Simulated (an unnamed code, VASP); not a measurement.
# Cross-check of NiO between VASP and the unnamed code

One calculation is typed for both programs; each brings its own data sets and cutoff. How far apart do they land?

Program: the unnamed code. Level of theory: plane waves, with VASP 6.6.1 beside it; single point at PBE, DFT+U, band structure at LDA and band structure at PBEsol. Results are calculated unless marked as measured.

### 1. Starting point

Symmetry: Fm-3m, No. 225, cubic system. The conventional cell has a = 4.172 Å, b = 4.172 Å, c = 4.172 Å, α = 90.00°, β = 90.00°, γ = 90.00°. Ni has 6 O at 2.09 Å nearest. O has 6 Ni at 2.09 Å nearest. Farther neighbours and most contacts between anions are not listed.

Structure file:

```xyz
4
Lattice="0.0000 2.0859 2.0859 2.0859 0.0000 2.0859 4.1718 4.1718 0.0000" Properties=species:S:1:pos:R:3 pbc="T T T"
Ni    0.0000    0.0000    0.0000
Ni    2.0859    2.0859    0.0000
O     2.0859    2.0859    2.0859
O     4.1718    4.1718    2.0859
```

### 2. VASP: single point, PBE, DFT+U

A single point gives forces, pressure and levels at one fixed geometry, so differences don't come from the geometry; what else differs is listed under the comparison.

Lines of VASP's logs that name or quote its potential files are left out.

INCAR reads:

```
SYSTEM = NiO
PREC = Accurate
ENCUT = 520
EDIFF = 1E-06
NELM = 100
ISMEAR = -1
SIGMA = 0.05
LREAL = .FALSE.
ALGO = Normal
GGA = PE
NBANDS = 24
ISPIN = 2
MAGMOM = 1 -1 0 0
LDAU = .TRUE.
LDAUTYPE = 2
LDAUL = 2 -1
LDAUU = 4 0
LDAUJ = 0 0
LDAUPRINT = 1
LASPH = .TRUE.
LMAXMIX = 4
LORBIT = 11
LWAVE = .FALSE.
LCHARG = .FALSE.
KPAR = 8
ISIF = 2
```

POSCAR reads:

```
NiO
1.0
    0.0000000000      2.0859016414      2.0859016414
    2.0859016414      0.0000000000      2.0859016414
    4.1718032828      4.1718032828      0.0000000000
Ni O
2 2
Direct
    0.0000000000      0.0000000000      0.0000000000
    0.0000000000      0.0000000000      0.5000000000
    0.5000000000      0.5000000000      0.2500000000
    0.5000000000      0.5000000000      0.7500000000
```

KPOINTS reads:

```
Automatic mesh
0
Gamma
9 9 9
0 0 0
```

PAW data sets: Ni and O (PBE family, release 64).

Launch:

```bash
> mpirun -np 8 vasp_std
```

Numbers of over 12 decimals in the logs are rounded to 6 here.

The log of the run:

```text
[banner, memory and clock lines left out]
running    8 mpi-ranks, on    1 nodes
 distrk:  each k-point on    1 cores,    8 groups
 distr:  one band on    1 cores,    1 groups

 POSCAR found type information on POSCAR NiO
 POSCAR found :  2 types and       4 ions
|                                                                             |
|           W    W    AA    RRRRR   N    N  II  N    N   GGGG   !!!           |
|           W    W   A  A   R    R  NN   N  II  NN   N  G    G  !!!           |
|           W    W  A    A  R    R  N N  N  II  N N  N  G       !!!           |
|           W WW W  AAAAAA  RRRRR   N  N N  II  N  N N  G  GGG   !            |
|           WW  WW  A    A  R   R   N   NN  II  N   NN  G    G                |
|           W    W  A    A  R    R  N    N  II  N    N   GGGG   !!!           |
|                                                                             |
|     For optimal performance we recommend to set                             |
|       NCORE = 2 up to number-of-cores-per-socket                            |
|     NCORE specifies how many cores store one orbital (NPAR=cpu/NCORE).      |
|     This setting can greatly improve the performance of VASP for DFT.       |
|     The default, NCORE=1 might be grossly inefficient on modern             |
|     multi-core architectures or massively parallel machines. Do your        |
|     Unfortunately you need to use the default for GW and RPA                |
|     calculations (for HF NCORE is supported but not extensively tested      |
|     yet).                                                                   |
|                                                                             |

 LDA part: xc-table for (Slater+PW92), standard interpolation
 POSCAR, INCAR and KPOINTS ok, starting setup
 FFT: planning ... GRIDC
 FFT: planning ... GRID_SOFT
 FFT: planning ... GRID
 WAVECAR not read
 entering main loop
       N       E                     dE             d eps       ncg     rms          rms(c)
DAV:   1     0.248063036770E+03    0.24806E+03   -0.15308E+04  8384   0.178E+03
DAV:   2     0.181349223647E+01   -0.24625E+03   -0.22377E+03  8768   0.361E+02
DAV:   3    -0.211857317249E+02   -0.22999E+02   -0.22126E+02  9448   0.128E+02
DAV:   4    -0.215723497003E+02   -0.38662E+00   -0.38619E+00  9096   0.169E+01
DAV:   5    -0.215816336821E+02   -0.92840E-02   -0.92837E-02  9784   0.251E+00    0.216E+01
DAV:   6    -0.205762029660E+02    0.10054E+01   -0.19138E+01 11888   0.969E+01    0.217E+01
DAV:   7    -0.209921785542E+02   -0.41598E+00   -0.41545E+00 10648   0.433E+01    0.108E+01
DAV:   8    -0.212183027013E+02   -0.22612E+00   -0.71799E-01 11840   0.106E+01    0.789E+00
DAV:   9    -0.212568312047E+02   -0.38529E-01   -0.65757E-02 10952   0.117E+01    0.112E+00
DAV:  10    -0.212693969983E+02   -0.12566E-01   -0.54943E-02 12280   0.324E+00    0.499E-01
DAV:  11    -0.212701166464E+02   -0.71965E-03   -0.61644E-03 10344   0.232E+00    0.121E-01
DAV:  12    -0.212704276873E+02   -0.31104E-03   -0.13184E-03  9440   0.418E-01    0.625E-02
DAV:  13    -0.212704816004E+02   -0.53913E-04   -0.14785E-04 10072   0.145E-01    0.179E-02
DAV:  14    -0.212704909908E+02   -0.93903E-05   -0.21172E-05 10024   0.593E-02    0.112E-02
DAV:  15    -0.212704920284E+02   -0.10377E-05   -0.32799E-06  8536   0.280E-02    0.591E-03
DAV:  16    -0.212704921198E+02   -0.91425E-07   -0.45536E-07  4312   0.140E-02
   1 F= -.21270492E+02 E0= -.21270492E+02  d E =-.723438E-10  mag=     0.0000
```

Parts of OUTCAR (step 2):

```text
ion  position               nearest neighbor table
   1  0.000  0.000  0.000-   4 2.09   3 2.09   4 2.09   3 2.09   4 2.09   3 2.09   2 2.95   2 2.95
                             2 2.95   2 2.95   2 2.95   2 2.95
   2  0.000  0.000  0.500-   3 2.09   3 2.09   4 2.09   3 2.09   4 2.09   4 2.09   1 2.95   1 2.95
                             1 2.95   1 2.95   1 2.95   1 2.95
   3  0.500  0.500  0.250-   1 2.09   1 2.09   2 2.09   1 2.09   2 2.09   2 2.09
   4  0.500  0.500  0.750-   2 2.09   1 2.09   2 2.09   1 2.09   2 2.09   1 2.09

  LATTYP: Found a trigonal (rhomboedric) cell.
 ALAT       =     5.1093946751
 COS(alpha) =     0.8333333333

 Subroutine GETGRP returns: Found 12 space group operations
 (whereof 12 operations were pure point group operations)

The static configuration has the point symmetry D_3d.

 Found     85 irreducible k-points:

   k-points           NKPTS =     85   k-points in BZ     NKDIM =     85   number of bands    NBANDS=     24

   dimension x,y,z NGX =    24 NGY =   24 NGZ =   48
   dimension x,y,z NGXF=    48 NGYF=   48 NGZF=   96

   ENCUT  =  520.0 eV  38.22 Ry    6.18 a.u.   5.48  5.48 10.97*2*pi/ulx,y,z

   NELECT =      32.0000    total number of electrons

 k-points in reciprocal lattice and weights: Automatic mesh
   0.00000000  0.00000000  0.00000000       0.001
   0.11111111  0.00000000  0.00000000       0.008
   0.22222222  0.00000000  0.00000000       0.008
   0.33333333  0.00000000  0.00000000       0.008
   0.44444444  0.00000000  0.00000000       0.008
   0.11111111  0.11111111  0.00000000       0.008
   0.22222222  0.11111111  0.00000000       0.016
   0.33333333  0.11111111  0.00000000       0.016
   0.44444444  0.11111111  0.00000000       0.016
[...]
-0.0000 -0.0004  0.0000  0.0004  0.1942

spin component  2

  0.9768 -0.0000 -0.0001 -0.0000  0.0000
 -0.0000  0.9768 -0.0000  0.0000  0.0001
 -0.0001 -0.0000  1.0166 -0.0000  0.0000
 -0.0000  0.0000 -0.0000  0.9768 -0.0001
  0.0000  0.0001  0.0000 -0.0001  1.0166

 occupancies and eigenvectors

  o =  0.1942  v =  0.0000  0.0005 -0.0045 -0.0005  1.0000  0.0000  0.0000  0.0000  0.0000  0.0000      0.0000  0.0000  0.0000  0.0000  0.0000  0.0000  0.0000  0.0000  0.0000  0.0000
  o =  0.1942  v = -0.0006 -0.0003  1.0000 -0.0003  0.0045  0.0000  0.0000  0.0000  0.0000  0.0000      0.0000  0.0000  0.0000  0.0000  0.0000  0.0000  0.0000  0.0000  0.0000  0.0000
  o =  0.9740  v =  0.0124 -0.7008  0.0000  0.7132  0.0007  0.0000  0.0000  0.0000  0.0000  0.0000      0.0000  0.0000  0.0000  0.0000  0.0000  0.0000  0.0000  0.0000  0.0000  0.0000
  o =  0.9740  v = -0.8164 -0.4190 -0.0007 -0.3974  0.0000  0.0000  0.0000  0.0000  0.0000  0.0000      0.0000  0.0000  0.0000  0.0000  0.0000  0.0000  0.0000  0.0000  0.0000  0.0000
  o =  0.9740  v = -0.5774  0.5774 -0.0000  0.5774 -0.0000  0.0000  0.0000  0.0000  0.0000  0.0000      0.0000  0.0000  0.0000  0.0000  0.0000  0.0000  0.0000  0.0000  0.0000  0.0000
  o =  0.9768  v =  0.0000  0.0000  0.0000  0.0000  0.0000  0.6645  0.7432  0.0015 -0.0787 -0.0011      0.0000  0.0000  0.0000  0.0000  0.0000  0.0000  0.0000  0.0000  0.0000  0.0000
  o =  0.9768  v =  0.0000  0.0000  0.0000  0.0000  0.0000 -0.4745  0.3382 -0.0011 -0.8127 -0.0015      0.0000  0.0000  0.0000  0.0000  0.0000  0.0000  0.0000  0.0000  0.0000  0.0000
  o =  0.9768  v =  0.0000  0.0000  0.0000  0.0000  0.0000  0.5774 -0.5774  0.0000 -0.5774 -0.0000      0.0000  0.0000  0.0000  0.0000  0.0000  0.0000  0.0000  0.0000  0.0000  0.0000
  o =  1.0166  v =  0.0000  0.0000  0.0000  0.0000  0.0000  0.0000  0.0013  0.0000 -0.0013  1.0000      0.0000  0.0000  0.0000  0.0000  0.0000  0.0000  0.0000  0.0000  0.0000  0.0000
  o =  1.0166  v =  0.0000  0.0000  0.0000  0.0000  0.0000 -0.0015 -0.0007  1.0000 -0.0007 -0.0000      0.0000  0.0000  0.0000  0.0000  0.0000  0.0000  0.0000  0.0000  0.0000  0.0000

 average (electrostatic) potential at core
       1 -84.0964       2 -84.0964       3 -67.7440       4 -67.7440

 E-fermi :   7.5494

 spin component 1
 k-point     1 :       0.0000    0.0000    0.0000
  band No.  band energies     occupation
    ...
     12       5.4038      1.00000
     13       5.4038      1.00000
     14       5.4088      1.00000
     15       5.7351      1.00000
     16       5.7352      1.00000
     17       9.7456      0.00000
     18      10.1245      0.00000
     19      10.1250      0.00000
     20      13.6824      0.00000
     21      18.2409      0.00000
    ...

 k-point     2 :       0.1111    0.0000    0.0000
  band No.  band energies     occupation
    ...
     12       5.0243      1.00000
     13       5.1698      1.00000
     14       5.2807      1.00000
     15       6.0677      1.00000
     16       6.1745      1.00000
     17       9.9357      0.00000
     18      10.0102      0.00000
     19      10.6008      0.00000
     20      14.4154      0.00000
     21      18.0727      0.00000
    ...

 k-point     3 :       0.2222    0.0000    0.0000
  band No.  band energies     occupation
    ...
     12       4.7868      1.00000
     13       5.0009      1.00000
     14       5.2200      1.00000
     15       6.2239      1.00000
     16       6.4274      1.00000
     17       9.8771      0.00000
     18       9.8925      0.00000
     19      12.1387      0.00000
     20      15.5847      0.00000
     21      17.7783      0.00000
    ...

 k-point     4 :       0.3333    0.0000    0.0000
  band No.  band energies     occupation
    ...
     12       4.7558      1.00000
     13       4.8858      1.00000
     14       5.2532      1.00000
     15       6.1451      1.00000
     16       6.2179      1.00000
     17      10.0314      0.00000
     18      10.1310      0.00000
     19      13.3034      0.00000
     20      15.2272      0.00000
     21      18.4268      0.00000
    ...

 k-point     5 :       0.4444    0.0000    0.0000
  band No.  band energies     occupation
    ...
     12       4.6602      1.00000
     13       4.7966      1.00000
     14       5.3682      1.00000
     15       5.9220      1.00000
     16       6.0674      1.00000
     17      10.2323      0.00000
     18      10.3770      0.00000
     19      13.6674      0.00000
     20      14.4243      0.00000
     21      18.2786      0.00000
    ...

 k-point     6 :       0.1111    0.1111    0.0000
  band No.  band energies     occupation
    ...
     12       5.1845      1.00000
     13       5.4907      1.00000
     14       5.5673      1.00000
     15       5.6492      1.00000
     16       6.0180      1.00000
     17       9.6574      0.00000
     18      10.1303      0.00000
     19      11.0268      0.00000
     20      14.3564      0.00000
     21      18.1888      0.00000
    ...

  Total        0.6083162      0.6083162      0.6083162     -0.0245812      0.0245812      0.0245812
  in kB       26.8471700     26.8471700     26.8471700     -1.0848565      1.0848565      1.0848565
  external PRESSURE =      26.8471700 kB  Pullay stress =       0.0000000 kB

  energy-cutoff  :      520.00
  volume of cell :       36.30
      direct lattice vectors                 reciprocal lattice vectors
     0.000000000  2.085901641  2.085901641    -0.239704495  0.239704495  0.239704495
     2.085901641  0.000000000  2.085901641     0.239704495 -0.239704495  0.239704495
     4.171803283  4.171803283  0.000000000     0.119852248  0.119852248 -0.119852248

 POSITION                                       TOTAL-FORCE (eV/Angst)
 -----------------------------------------------------------------------------------
      0.00000      0.00000      0.00000        -0.000000      0.000000     -0.000000
      2.08590      2.08590      0.00000         0.000000      0.000000     -0.000000
      2.08590      2.08590      2.08590        -0.000000     -0.000000      0.000000
      4.17180      4.17180      2.08590         0.000000      0.000000      0.000000
 -----------------------------------------------------------------------------------
    total drift:                                0.000000     -0.000000     -0.000000

  FREE ENERGIE OF THE ION-ELECTRON SYSTEM (eV)
  ---------------------------------------------------
  free  energy   TOTEN  =       -21.2704921198 eV

  energy  without entropy=      -21.2704921198  energy(sigma->0) =      -21.27049212

 total charge
# of ion       s       p       d       tot
------------------------------------------
    1        0.339   0.419   8.247   9.005
    2        0.339   0.419   8.247   9.005
    3        1.553   3.458   0.000   5.011
    4        1.553   3.458   0.000   5.011
--------------------------------------------------
tot          3.784   7.753  16.495  28.032

 magnetization (x)
# of ion       s       p       d       tot
------------------------------------------
    1       -0.005  -0.009   1.653   1.639
    2        0.005   0.009  -1.653  -1.639
    3        0.000   0.000   0.000   0.000
    4        0.000   0.000   0.000   0.000
--------------------------------------------------
tot          0.000   0.000   0.000   0.000

[... 1 further part left out ...]
```

The magnetic state follows from one typed start and may not be the lowest. The gap is read on the k-mesh alone, so it is an upper bound where the band edges lie off the mesh. At this level the cell is under a pressure of 2.7 GPa, so at these settings it is away from equilibrium.

[end of part 1 of 3]

[Lines on the potential files, build, host, timing and source positions are cut from VASP's logs without a mark.]

[Logs are printed without paths, hosts, clocks, repeated set-up lines and the standing remarks that a program may print on its own settings, such as how far it seeks lower states.]

[Hosts, paths, dates, database ids (printed as entryN), source tags and the programs' standing remarks are cut or masked in the printed files.]
